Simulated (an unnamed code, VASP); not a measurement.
# Cs2AgAsF6 in two plane-wave programs, part 2 of 2

Wanted: the spread between two codes on one cell, functional and k mesh. The cell is taken from a series of runs on this material, whose earlier steps may have relaxed, scaled, displaced or heated it; both programs get it as it stands.

VASP 6.6.1 and the unnamed code.

So far: Set-up; the unnamed code: dielectric response, PBE.

**3. VASP: dielectric response, PBE**

Level of this step: PBE; plane waves and PAW (Cs_sv, Ag, As, F) (VASP).

The same cell, functional and mesh now go to VASP, with its own data sets.

Lines of VASP's logs that name or quote its potential files are left out.

Contents of INCAR:

```
SYSTEM = Cs2AgAsF6
PREC = Accurate
ENCUT = 520
EDIFF = 1E-08
NELM = 120
ISMEAR = 0
SIGMA = 0.01
LREAL = .FALSE.
ALGO = Normal
GGA = PE
NBANDS = 48
LASPH = .TRUE.
LORBIT = 11
LWAVE = .FALSE.
LCHARG = .FALSE.
ISIF = 2
LEPSILON = .TRUE.
GGA_COMPAT = .FALSE.
EFERMI = MIDGAP
KPAR = 2
```

Contents of POSCAR:

```
Cs2AgAsF6
1.0
    0.0000000000      4.5976094258      4.5976094258
    4.5976094258      0.0000000000      4.5976094258
    4.5976094258      4.5976094258      0.0000000000
Cs Ag As F
2 1 1 6
Direct
    0.7500000000      0.7500000000      0.7500000000
    0.2500000000      0.2500000000      0.2500000000
    0.5000000000      0.5000000000      0.5000000000
    0.0000000000      0.0000000000      0.0000000000
    0.7732789700      0.2267210300      0.2267210300
    0.2267210300      0.2267210300      0.7732789700
    0.2267210300      0.7732789700      0.7732789700
    0.2267210300      0.7732789700      0.2267210300
    0.7732789700      0.2267210300      0.7732789700
    0.7732789700      0.7732789700      0.2267210300
```

Contents of KPOINTS:

```
Automatic mesh
0
Gamma
4 4 4
0 0 0
```

PAW data sets: Cs_sv, Ag, As and F (PBE family, release 64).

Command:

```bash
$ mpirun -np 2 vasp_std
```

Numbers of over 12 decimals in the logs are rounded to 6 here.

The program printed:

```text
[banner, memory and clock lines left out]
running    2 mpi-ranks, on    1 nodes
 distrk:  each k-point on    1 cores,    2 groups
 distr:  one band on    1 cores,    1 groups

 POSCAR found type information on POSCAR CsAgAsF
 POSCAR found :  4 types and      10 ions
 LDA part: xc-table for (Slater+PW92), standard interpolation
 POSCAR, INCAR and KPOINTS ok, starting setup
 FFT: planning ... GRIDC
 FFT: planning ... GRID_SOFT
 FFT: planning ... GRID
 WAVECAR not read
 entering main loop
       N       E                     dE             d eps       ncg     rms          rms(c)
DAV:   1     0.559567844035E+03    0.55957E+03   -0.39265E+04   768   0.146E+03
DAV:   2    -0.474120682945E+01   -0.56431E+03   -0.55188E+03   944   0.322E+02
DAV:   3    -0.466673419993E+02   -0.41926E+02   -0.41722E+02   904   0.928E+01
DAV:   4    -0.471407051047E+02   -0.47336E+00   -0.47211E+00   904   0.106E+01
DAV:   5    -0.471461845438E+02   -0.54794E-02   -0.54790E-02   888   0.108E+00    0.138E+01
DAV:   6    -0.417428340108E+02    0.54034E+01   -0.20626E+01   832   0.285E+01    0.628E+00
DAV:   7    -0.418176243602E+02   -0.74790E-01   -0.26574E+00   848   0.701E+00    0.422E+00
DAV:   8    -0.417774431230E+02    0.40181E-01   -0.35664E-01   880   0.351E+00    0.102E+00
DAV:   9    -0.417667195298E+02    0.10724E-01   -0.62815E-02   960   0.149E+00    0.235E-01
DAV:  10    -0.417683731385E+02   -0.16536E-02   -0.12183E-02   896   0.530E-01    0.984E-02
DAV:  11    -0.417684461552E+02   -0.73017E-04   -0.47989E-04   896   0.114E-01    0.484E-02
DAV:  12    -0.417685353483E+02   -0.89193E-04   -0.79454E-05   864   0.643E-02    0.231E-02
DAV:  13    -0.417685650889E+02   -0.29741E-04   -0.60991E-05   872   0.419E-02    0.692E-03
DAV:  14    -0.417685648313E+02    0.25756E-06   -0.22561E-06   904   0.804E-03    0.445E-03
DAV:  15    -0.417685643898E+02    0.44153E-06   -0.10719E-06   904   0.641E-03    0.129E-03
DAV:  16    -0.417685642648E+02    0.12497E-06   -0.32626E-07   880   0.313E-03    0.345E-04
DAV:  17    -0.417685642507E+02    0.14108E-07   -0.12398E-08   640   0.567E-04    0.317E-04
DAV:  18    -0.417685642746E+02   -0.23898E-07   -0.61957E-09   536   0.425E-04    0.122E-04
DAV:  19    -0.417685642871E+02   -0.12516E-07   -0.17878E-09   528   0.208E-04    0.525E-05
DAV:  20    -0.417685642850E+02    0.21319E-08   -0.26012E-10   480   0.708E-05
   1 F= -.41768564E+02 E0= -.41768564E+02  d E =0.000000E+00
 Linear response reoptimize wavefunctions to high precision
DAV:   1    -0.417685642841E+02    0.96134E-09   -0.33912E-11   464   0.331E-05
DAV:   2    -0.417685642839E+02    0.10732E-09    0.37071E-12   440   0.103E-05
DAV:   3    -0.417685642839E+02    0.18190E-10   -0.34381E-11   432   0.401E-06
 Linear response G [H, r] |phi>, progress :
  Direction:   1
       N       E                     dE             d eps       ncg     rms
RMM:   1    -0.292427734710E+03   -0.29243E+03    0.41364E+02  1603   0.103E+02
RMM:   2    -0.292586570128E+03   -0.15884E+00   -0.23394E+01  1262   0.189E+01
RMM:   3    -0.292951576998E+03   -0.36501E+00   -0.75049E-01  1307   0.234E+00
RMM:   4    -0.292966619630E+03   -0.15043E-01   -0.20705E-02  1341   0.407E-01
RMM:   5    -0.292967217563E+03   -0.59793E-03   -0.13240E-03  1362   0.838E-02
RMM:   6    -0.292967253936E+03   -0.36374E-04   -0.32890E-05  1420   0.178E-02
RMM:   7    -0.292967255341E+03   -0.14046E-05    0.17641E-05  1406   0.452E-03
RMM:   8    -0.292967254802E+03    0.53929E-06    0.39060E-05  1366   0.157E-03
RMM:   9    -0.292967255623E+03   -0.82153E-06    0.98085E-05  1282   0.971E-04
RMM:  10    -0.292967253400E+03    0.22232E-05    0.12921E-04  1172   0.848E-04
RMM:  11    -0.292967253735E+03   -0.33436E-06    0.54898E-04  1032   0.823E-04
RMM:  12    -0.292967253690E+03    0.44698E-07    0.24295E-06  1035   0.822E-04
RMM:  13    -0.292967252604E+03    0.10860E-05    0.97288E-05  1024   0.819E-04
 Linear response G [H, r] |phi>, progress :
  Direction:   2
       N       E                     dE             d eps       ncg     rms
RMM:   1    -0.292029885218E+03   -0.29203E+03    0.42019E+02  1596   0.103E+02
RMM:   2    -0.292825697735E+03   -0.79581E+00   -0.23353E+01  1270   0.188E+01
RMM:   3    -0.293190037728E+03   -0.36434E+00   -0.79841E-01  1302   0.233E+00
RMM:   4    -0.293205068985E+03   -0.15031E-01   -0.21894E-02  1342   0.402E-01
RMM:   5    -0.293205655893E+03   -0.58691E-03   -0.14561E-03  1343   0.833E-02
RMM:   6    -0.293205692957E+03   -0.37064E-04   -0.48613E-05  1376   0.174E-02
RMM:   7    -0.293205694541E+03   -0.15834E-05    0.16538E-06  1350   0.425E-03
RMM:   8    -0.293205694075E+03    0.46599E-06   -0.61091E-06  1291   0.126E-03
RMM:   9    -0.293205695297E+03   -0.12220E-05    0.10836E-04  1162   0.638E-04
RMM:  10    -0.293205692733E+03    0.25636E-05    0.51498E-05  1033   0.503E-04
RMM:  11    -0.293205693463E+03   -0.73039E-06    0.37534E-05   871   0.476E-04
RMM:  12    -0.293205693608E+03   -0.14487E-06    0.44208E-06   862   0.473E-04
RMM:  13    -0.293205692639E+03    0.96898E-06    0.63187E-05   851   0.473E-04
 Linear response G [H, r] |phi>, progress :
  Direction:   3
       N       E                     dE             d eps       ncg     rms
RMM:   1    -0.293000275741E+03   -0.29300E+03    0.39422E+02  1571   0.102E+02
RMM:   2    -0.289739837682E+03    0.32604E+01   -0.19519E+01  1253   0.169E+01
[...]
RMM:   2    -0.125111319119E+01   -0.55166E-01   -0.44871E-02  1270   0.674E-01
RMM:   3    -0.125201858834E+01   -0.90540E-03   -0.13974E-03  1306   0.833E-02
RMM:   4    -0.125205804784E+01   -0.39459E-04   -0.63835E-05  1337   0.137E-02
RMM:   5    -0.125206028719E+01   -0.22394E-05   -0.47130E-06  1246   0.281E-03
RMM:   6    -0.125206044456E+01   -0.15737E-06   -0.36148E-07  1154   0.631E-04
RMM:   7    -0.125206045719E+01   -0.12626E-07   -0.38364E-08   917   0.169E-04
RMM:   8    -0.125206045682E+01    0.36950E-09    0.23082E-08   641   0.622E-05
 change of polarisation eV/A/(eV/A) component  2 :    -0.135     2.504     0.144
 dielectric tensor                  component  2 :    -0.126     3.331     0.134
 Linear response to external field (no local field effect), progress :
  Direction:   3
       N       E                     dE             d eps       ncg     rms          rms(c)
RMM:   1    -0.120355264414E+01   -0.12036E+01   -0.47006E+00  1511   0.340E+00
RMM:   2    -0.126343021649E+01   -0.59878E-01   -0.55035E-02  1270   0.592E-01
RMM:   3    -0.126501231156E+01   -0.15821E-02   -0.20715E-03  1281   0.767E-02
RMM:   4    -0.126508103512E+01   -0.68724E-04   -0.12283E-04  1325   0.131E-02
RMM:   5    -0.126508548436E+01   -0.44492E-05   -0.88203E-06  1211   0.272E-03
RMM:   6    -0.126508577425E+01   -0.28989E-06   -0.67916E-07  1094   0.633E-04
RMM:   7    -0.126508579837E+01   -0.24123E-07   -0.75450E-08   845   0.176E-04
RMM:   8    -0.126508579988E+01   -0.15124E-08    0.19527E-08   621   0.693E-05
 change of polarisation eV/A/(eV/A) component  3 :    -0.144     0.144     2.530
 dielectric tensor                  component  3 :    -0.134     0.134     3.356
 Linear response to external field, progress :
  Direction:   1
       N       E                     dE             d eps       ncg     rms          rms(c)
RMM:   1    -0.119983873270E+01   -0.11998E+01   -0.45186E+00  2471   0.351E+00
RMM:   2    -0.125672283140E+01   -0.56884E-01   -0.48469E-02  2074   0.634E-01    0.226E+00
RMM:   3    -0.113476611680E+01    0.12196E+00   -0.29173E-01  2052   0.205E+00    0.111E+00
RMM:   4    -0.113557659426E+01   -0.81048E-03   -0.54183E-02  2091   0.937E-01    0.518E-01
RMM:   5    -0.116405531345E+01   -0.28479E-01   -0.19125E-02  2063   0.491E-01    0.140E-01
RMM:   6    -0.117653385837E+01   -0.12479E-01   -0.15611E-03  2116   0.161E-01    0.558E-02
RMM:   7    -0.117866119634E+01   -0.21273E-02   -0.38577E-04  2131   0.746E-02    0.198E-02
RMM:   8    -0.117895101259E+01   -0.28982E-03   -0.36413E-05  2084   0.166E-02    0.486E-03
RMM:   9    -0.117892273308E+01    0.28280E-04   -0.12725E-06  2171   0.652E-03    0.175E-03
RMM:  10    -0.117893917086E+01   -0.16438E-04   -0.17288E-06  2101   0.214E-03    0.341E-04
RMM:  11    -0.117893626148E+01    0.29094E-05   -0.18961E-07  2156   0.397E-04    0.189E-04
RMM:  12    -0.117893517831E+01    0.10832E-05   -0.16786E-06  2076   0.302E-04    0.506E-05
RMM:  13    -0.117893467637E+01    0.50195E-06   -0.97636E-08  1232   0.558E-05    0.263E-05
RMM:  14    -0.117893407682E+01    0.59955E-06   -0.42058E-07  1348   0.561E-05    0.468E-06
 change of polarisation eV/A/(eV/A) component  1 :     2.193    -0.129    -0.057
 dielectric tensor                  component  1 :     3.041    -0.120    -0.053
 Linear response to external field, progress :
  Direction:   2
       N       E                     dE             d eps       ncg     rms          rms(c)
RMM:   1    -0.119985945305E+01   -0.11999E+01   -0.45188E+00  2472   0.353E+00
RMM:   2    -0.125671131112E+01   -0.56852E-01   -0.49577E-02  2071   0.649E-01    0.226E+00
RMM:   3    -0.113460027395E+01    0.12211E+00   -0.29016E-01  2053   0.205E+00    0.111E+00
RMM:   4    -0.113556735820E+01   -0.96708E-03   -0.54120E-02  2096   0.941E-01    0.518E-01
RMM:   5    -0.116404406519E+01   -0.28477E-01   -0.19012E-02  2063   0.491E-01    0.140E-01
RMM:   6    -0.117651623061E+01   -0.12472E-01   -0.15484E-03  2118   0.161E-01    0.557E-02
RMM:   7    -0.117866023370E+01   -0.21440E-02   -0.38638E-04  2122   0.746E-02    0.196E-02
RMM:   8    -0.117895310029E+01   -0.29287E-03   -0.36148E-05  2089   0.163E-02    0.502E-03
RMM:   9    -0.117892219366E+01    0.30907E-04   -0.10890E-06  2170   0.672E-03    0.177E-03
RMM:  10    -0.117893890527E+01   -0.16712E-04   -0.14577E-06  2108   0.215E-03    0.350E-04
RMM:  11    -0.117893610230E+01    0.28030E-05    0.43266E-07  2155   0.413E-04    0.187E-04
RMM:  12    -0.117893501364E+01    0.10887E-05   -0.38718E-07  2082   0.306E-04    0.592E-05
RMM:  13    -0.117893450096E+01    0.51268E-06    0.24888E-07  1382   0.678E-05    0.190E-05
RMM:  14    -0.117893385129E+01    0.64967E-06    0.38380E-07  1179   0.495E-05    0.466E-06
 change of polarisation eV/A/(eV/A) component  2 :    -0.050     2.193     0.057
 dielectric tensor                  component  2 :    -0.046     3.041     0.053
 Linear response to external field, progress :
  Direction:   3
       N       E                     dE             d eps       ncg     rms          rms(c)
RMM:   1    -0.119968474022E+01   -0.11997E+01   -0.45171E+00  2466   0.353E+00
RMM:   2    -0.125672491361E+01   -0.57040E-01   -0.49161E-02  2070   0.647E-01    0.226E+00
RMM:   3    -0.113455054438E+01    0.12217E+00   -0.29043E-01  2049   0.205E+00    0.111E+00
RMM:   4    -0.113554335734E+01   -0.99281E-03   -0.53886E-02  2090   0.940E-01    0.518E-01
RMM:   5    -0.116403732375E+01   -0.28494E-01   -0.18925E-02  2065   0.491E-01    0.140E-01
RMM:   6    -0.117651395180E+01   -0.12477E-01   -0.15453E-03  2116   0.162E-01    0.559E-02
RMM:   7    -0.117865868963E+01   -0.21447E-02   -0.38727E-04  2124   0.749E-02    0.197E-02
RMM:   8    -0.117895297657E+01   -0.29429E-03   -0.35586E-05  2080   0.163E-02    0.506E-03
RMM:   9    -0.117892205937E+01    0.30917E-04   -0.43933E-07  2168   0.677E-03    0.178E-03
RMM:  10    -0.117893886729E+01   -0.16808E-04   -0.90627E-07  2105   0.216E-03    0.349E-04
RMM:  11    -0.117893602085E+01    0.28464E-05   -0.33282E-07  2146   0.409E-04    0.191E-04
RMM:  12    -0.117893510121E+01    0.91965E-06   -0.22720E-07  2084   0.309E-04    0.589E-05
RMM:  13    -0.117893486935E+01    0.23186E-06   -0.24646E-06  1374   0.656E-05    0.204E-05
RMM:  14    -0.117893400531E+01    0.86404E-06   -0.84433E-07  1226   0.504E-05    0.423E-06
 change of polarisation eV/A/(eV/A) component  3 :     0.022    -0.014     2.193
 dielectric tensor                  component  3 :     0.020    -0.013     3.041
 Born effective charges drift removed
```

Parts of OUTCAR (step 3):

```text
ion  position               nearest neighbor table
   1  0.750  0.750  0.750-
   2  0.250  0.250  0.250-
   3  0.500  0.500  0.500-   5 2.51   6 2.51   7 2.51   8 2.51   9 2.51  10 2.51
   4  0.000  0.000  0.000-   5 2.08   6 2.08   7 2.08   8 2.08   9 2.08  10 2.08
   5  0.773  0.227  0.227-   4 2.08   3 2.51
   6  0.227  0.227  0.773-   4 2.08   3 2.51
   7  0.227  0.773  0.773-   4 2.08   3 2.51
   8  0.227  0.773  0.227-   4 2.08   3 2.51
   9  0.773  0.227  0.773-   4 2.08   3 2.51
  10  0.773  0.773  0.227-   4 2.08   3 2.51

  LATTYP: Found a face centered cubic cell.
 ALAT       =     9.1952188516

 Subroutine GETGRP returns: Found 48 space group operations
 (whereof 48 operations were pure point group operations)

The static configuration has the point symmetry O_h .

 Found      8 irreducible k-points:

   k-points           NKPTS =      8   k-points in BZ     NKDIM =      8   number of bands    NBANDS=     48

   dimension x,y,z NGX =    48 NGY =   48 NGZ =   48
   dimension x,y,z NGXF=    96 NGYF=   96 NGZF=   96

   ENCUT  =  520.0 eV  38.22 Ry    6.18 a.u.  12.09 12.09 12.09*2*pi/ulx,y,z

   NELECT =      76.0000    total number of electrons

 k-points in reciprocal lattice and weights: Automatic mesh
   0.00000000  0.00000000  0.00000000       0.016
   0.25000000  0.00000000  0.00000000       0.125
   0.50000000  0.00000000  0.00000000       0.062
   0.25000000  0.25000000  0.00000000       0.094
   0.50000000  0.25000000  0.00000000       0.375
  -0.25000000  0.25000000  0.00000000       0.188
   0.50000000  0.50000000  0.00000000       0.047
  -0.25000000  0.50000000  0.25000000       0.094

 average (electrostatic) potential at core
       1 -48.6373       2 -48.6373       3 -75.5020       4 -54.7625       5 -77.5818
       6 -77.5818       7 -77.5818       8 -77.5818       9 -77.5818      10 -77.5818

  Total       -0.2622356     -0.2622356     -0.2622356      0.0000000     -0.0000000      0.0000000
  in kB       -2.1616036     -2.1616036     -2.1616036      0.0000000     -0.0000000      0.0000000
  external PRESSURE =      -2.1616036 kB  Pullay stress =       0.0000000 kB

  energy-cutoff  :      520.00
  volume of cell :      194.37
      direct lattice vectors                 reciprocal lattice vectors
     0.000000000  4.597609426  4.597609426    -0.108752170  0.108752170  0.108752170
     4.597609426  0.000000000  4.597609426     0.108752170 -0.108752170  0.108752170
     4.597609426  4.597609426  0.000000000     0.108752170  0.108752170 -0.108752170

 POSITION                                       TOTAL-FORCE (eV/Angst)
 -----------------------------------------------------------------------------------
      6.89641      6.89641      6.89641        -0.000000     -0.000000      0.000000
      2.29880      2.29880      2.29880        -0.000000     -0.000000      0.000000
      4.59761      4.59761      4.59761        -0.000000     -0.000000      0.000000
      0.00000      0.00000      0.00000        -0.000000     -0.000000      0.000000
      2.08475      4.59761      4.59761        -0.011260     -0.000000      0.000000
      4.59761      4.59761      2.08475        -0.000000     -0.000000     -0.011260
      7.11047      4.59761      4.59761         0.011260     -0.000000      0.000000
      4.59761      2.08475      4.59761        -0.000000     -0.011260      0.000000
      4.59761      7.11047      4.59761        -0.000000      0.011260      0.000000
      4.59761      4.59761      7.11047        -0.000000     -0.000000      0.011260
 -----------------------------------------------------------------------------------
    total drift:                                0.000000      0.000000     -0.000000

 MACROSCOPIC STATIC DIELECTRIC TENSOR (including local field effects in DFT)
 ------------------------------------------------------
           3.041277     0.000000    -0.000000
           0.000000     3.041277    -0.000000
           0.000000     0.000000     3.041277
 ------------------------------------------------------

 PIEZOELECTRIC TENSOR (including local field effects)  for field in x, y, z        (C/m^2)
          XX          YY          ZZ          XY          YZ          ZX
  --------------------------------------------------------------------------------
  x     0.00000     0.00000     0.00000     0.00000     0.00000     0.00000
  y     0.00000     0.00000     0.00000     0.00000     0.00000     0.00000
  z     0.00000     0.00000     0.00000     0.00000     0.00000     0.00000

 BORN EFFECTIVE CHARGES (including local field effects) (in |e|, cummulative output)
 ---------------------------------------------------------------------------------
 ion    1
    1     1.34399     0.00000    -0.00000
    2    -0.00000     1.34399     0.00000
    3     0.00000    -0.00000     1.34399
 ion    2
    1     1.34399    -0.00000     0.00000
    2    -0.00000     1.34399    -0.00000
    3     0.00000    -0.00000     1.34399
 ion    3
    1     1.62332     0.00000    -0.00000
    2     0.00000     1.62332    -0.00000
    3     0.00000    -0.00000     1.62332
 ion    4
    1     4.11270    -0.00000     0.00000
    2    -0.00000     4.11270     0.00000
    3     0.00000    -0.00000     4.11270
 ion    5
    1    -2.71891     0.00000    -0.00000
    2     0.00000    -0.74655    -0.00000
    3     0.00000    -0.00000    -0.74655
 ion    6
    1    -0.74655     0.00000     0.00000
    2     0.00000    -0.74655     0.00000
    3     0.00000    -0.00000    -2.71891
 ion    7
    1    -2.71891     0.00000    -0.00000
    2     0.00000    -0.74655    -0.00000
    3     0.00000    -0.00000    -0.74655
 ion    8
    1    -0.74655     0.00000    -0.00000
    2     0.00000    -2.71891    -0.00000
    3     0.00000     0.00000    -0.74655
 ion    9
    1    -0.74655     0.00000    -0.00000
    2     0.00000    -2.71891    -0.00000
    3     0.00000     0.00000    -0.74655
 ion   10
    1    -0.74655     0.00000     0.00000
    2     0.00000    -0.74655     0.00000
    3     0.00000    -0.00000    -2.71891
```

Energies printed during the response cycles are not total energies of the cell.

**4. Side by side**

Known differences besides the potentials themselves: fixed occupations in the unnamed code, narrow Gaussian smearing in VASP; VASP's response is taken on the typed mesh, the unnamed code refines its own for the field response alone; the data sets hold 94 valence electrons in the unnamed code (on its PAW soft_1 files) and 76 in VASP; the cutoff is 420 eV in the unnamed code and 520 eV in VASP. Total energies have different zeros and are not compared.

Compared:

| quantity | unnamed code | VASP | difference |
| --- | --- | --- | --- |
| ε∞ xx | 3.06 | 3.04 | +0.55 % |
| ε∞ yy | 3.06 | 3.04 | +0.55 % |
| ε∞ zz | 3.06 | 3.04 | +0.55 % |
| Born charge of Cs1 (mean of the diagonal) (e) | 1.35 | 1.34 | +0.01 |
| Born charge of Ag3 (mean of the diagonal) (e) | 1.63 | 1.62 | +0.01 |
| Born charge of As4 (mean of the diagonal) (e) | 4.14 | 4.11 | +0.03 |
| Born charge of F5 (mean of the diagonal) (e) | -1.41 | -1.40 | -0.01 |

**5. Summary of results**

* difference in ε∞ xx (dielectric response, PBE): 0.55 %

**Reading.** The difference in ε∞ xx is 0.55 % (dielectric response, PBE), within the 5 % picked in this series as the mark of a large difference. The data sets hold unlike numbers of valence electrons (94 in the unnamed code and 76 in VASP), so part of the differences may come from the potentials. Such differences can come from data sets, numerical settings and the points named under the comparisons, not from the functional's error against experiment.

[Lines on the potential files, build, host, timing and source positions are cut from VASP's logs without a mark.]

[Logs are printed without paths, hosts, clocks, repeated set-up lines and the standing remarks that a program may print on its own settings, such as how far it seeks lower states.]

[Hosts, paths, dates, database ids (printed as entryN), source tags and the programs' standing remarks are cut or masked in the printed files.]

[VASP runs that did not converge can be left out without a line of their own.]
